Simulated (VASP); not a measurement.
# Settings for Cu₃Pd: self-consistent run

Cu₃Pd, P1 (no. 1), 32 atoms in the cell. PBEsol; PAW potentials Pd, Cu (PBE set). VASP 6.6.1.

Wanted: energy within 2 meV/atom; forces within 0.01 eV/Å.

Caution: a tighter LREAL was faster here than the one chosen; What the run is for: forces in a large cell; Accuracy asked: standard; Cell repeated: 2 × 2 × 2.

POSCAR:
```
Cu3Pd
1.0
    7.3940000000      0.0000000000      0.0000000000
    0.0000000000      7.3940000000      0.0000000000
    0.0000000000      0.0000000000      7.3180000000
Pd Cu
8 24
Direct
   -0.0003440000     -0.0016560000     -0.0052950000
   -0.0059370000      0.0027080000      0.4944490000
   -0.0059950000      0.5053970000     -0.0030950000
    0.0039340000      0.4963790000      0.4993500000
    0.4991870000      0.0034020000     -0.0013830000
    0.5046550000     -0.0000070000      0.5013190000
    0.4951570000      0.5044950000     -0.0031380000
    0.4997580000      0.5019440000      0.4926040000
    0.2458350000      0.2588630000     -0.0018010000
    0.2479770000      0.2535840000      0.5012860000
    0.2506300000      0.7454870000      0.0022410000
    0.2435020000      0.7511850000      0.4998460000
    0.7592790000      0.2468880000     -0.0043280000
    0.7477100000      0.2492830000      0.5030950000
    0.7424780000      0.7489380000      0.0034520000
[... 4 lines left out ...]
    0.2521960000      0.5059250000      0.7507160000
    0.7566510000     -0.0070580000      0.2520920000
    0.7469220000      0.0005920000      0.7559200000
    0.7518340000      0.4998450000      0.2535300000
    0.7506740000      0.4990530000      0.7527790000
   -0.0089280000      0.2442110000      0.2530610000
    0.0019850000      0.2498670000      0.7512040000
    0.0028580000      0.7432620000      0.2499590000
   -0.0023240000      0.7469800000      0.7541450000
    0.4969960000      0.2446350000      0.2495840000
    0.5048620000      0.2540480000      0.7518170000
    0.4952110000      0.7497330000      0.2508750000
    0.4964720000      0.7508920000      0.7426810000
```

The series start from Plane-wave cutoff (eV): 340; Projection operators (LREAL): Auto, ROPT -0.00025; Parallel layout: defaults; Program: vasp_std; Electronic algorithm: ALGO=Normal; Bands a block (NSIM): NSIM=4; Data layout and linear algebra: defaults. Each series keeps the choices made before it, and each single choice may use up half of a tolerance.

## Plane-wave cutoff (eV)

| Plane-wave cutoff (eV) | Energy less reference (meV/atom) | Forces, largest deviation (eV/Å) | SCF iterations | Time (s) |
|---|---|---|---|---|
| 270 | 37.8 | 0.019 | 24 | 48 |
| 300 | -2.4 | 0.006 | 25 | 50 |
| 340 | -5.9 | 0.006 | 25 | 72 |
| 380 | -2.3 | 0.005 | 25 | 70 |
| 470 (reference) | 0.0 | 0.000 | 25 | 94 |

Chosen: 470; the next looser run is off by more than half of the tolerance, so convergence isn't shown beyond this value.

## Projection operators (LREAL)

| Projection operators (LREAL) | Energy less reference (meV/atom) | Forces, largest deviation (eV/Å) | SCF iterations | Time (s) |
|---|---|---|---|---|
| Auto, ROPT -0.005 | 0.5 | 0.053 | 25 | 67 |
| Auto, ROPT -0.002 | -0.6 | 0.014 | 25 | 72 |
| Auto, ROPT -0.001 | -0.6 | 0.010 | 25 | 70 |
| Auto, ROPT -0.0005 | -0.7 | 0.010 | 25 | 66 |
| Auto, ROPT -0.00025 | -0.3 | 0.002 | 25 | 94 |
| Auto, ROPT -0.0001 | -0.2 | 0.001 | 25 | 73 |
| False (reference) | 0.0 | 0.000 | 25 | 52 |

Chosen: Auto, ROPT -0.00025, the loosest value from which every tighter one stays within half of the tolerance.

## All choices together

| Input | Energy less reference (meV/atom) | Forces, largest deviation (eV/Å) | Time (s) |
|---|---|---|---|
| the program's defaults (naive) | -5.7 | 0.053 | 15 |
| chosen settings | -0.3 | 0.002 | 94 |
| reference settings throughout | 0.0 | 0.000 | 52 |

The chosen settings stay within the tolerance of the reference run, but the reference itself isn't shown to be converged in: Plane-wave cutoff (eV).

## The input

INCAR:
```
SYSTEM = Cu3Pd
ALGO = Normal
EDIFF = 1E-6
ENCUT = 470
GGA = PS
GGA_COMPAT = .FALSE.
ISIF = 2
ISMEAR = 1
ISYM = 0
LASPH = .TRUE.
LCHARG = .FALSE.
LREAL = Auto
LWAVE = .FALSE.
NELM = 120
NSIM = 4
PREC = Accurate
ROPT = -0.00025 -0.00025
SIGMA = 0.1
```

KPOINTS:
```
k-points
0
Gamma
  1 1 1
```

Commands:
```
cat potpaw_PBE.64/Pd/POTCAR potpaw_PBE.64/Cu/POTCAR > POTCAR
mpirun -np 8 vasp_std > vasp.out
```

Limits: Only the k mesh 1 × 1 × 1 was run, so its error is untested.

The chosen input took VASP 6.6.1 94 s on 8 cores (Intel Xeon Platinum 8488C (Sapphire Rapids)), a shared host.

## An input that fails: Gamma-only program on a mesh of k points

VASP's message: You are using the Gamma-point-only version with more than one k-point or some other non-Gamma k-point.

k mesh: 1 × 1 × 1 becomes 2 × 2 × 2.

Changes against the starting input:
```
- NELM = 120
+ NELM = 92
- vasp_std
+ vasp_gam
(KPOINTS)
-k-points
+Automatic mesh
-  1 1 1
+  2 2 2
+  0 0 0
```
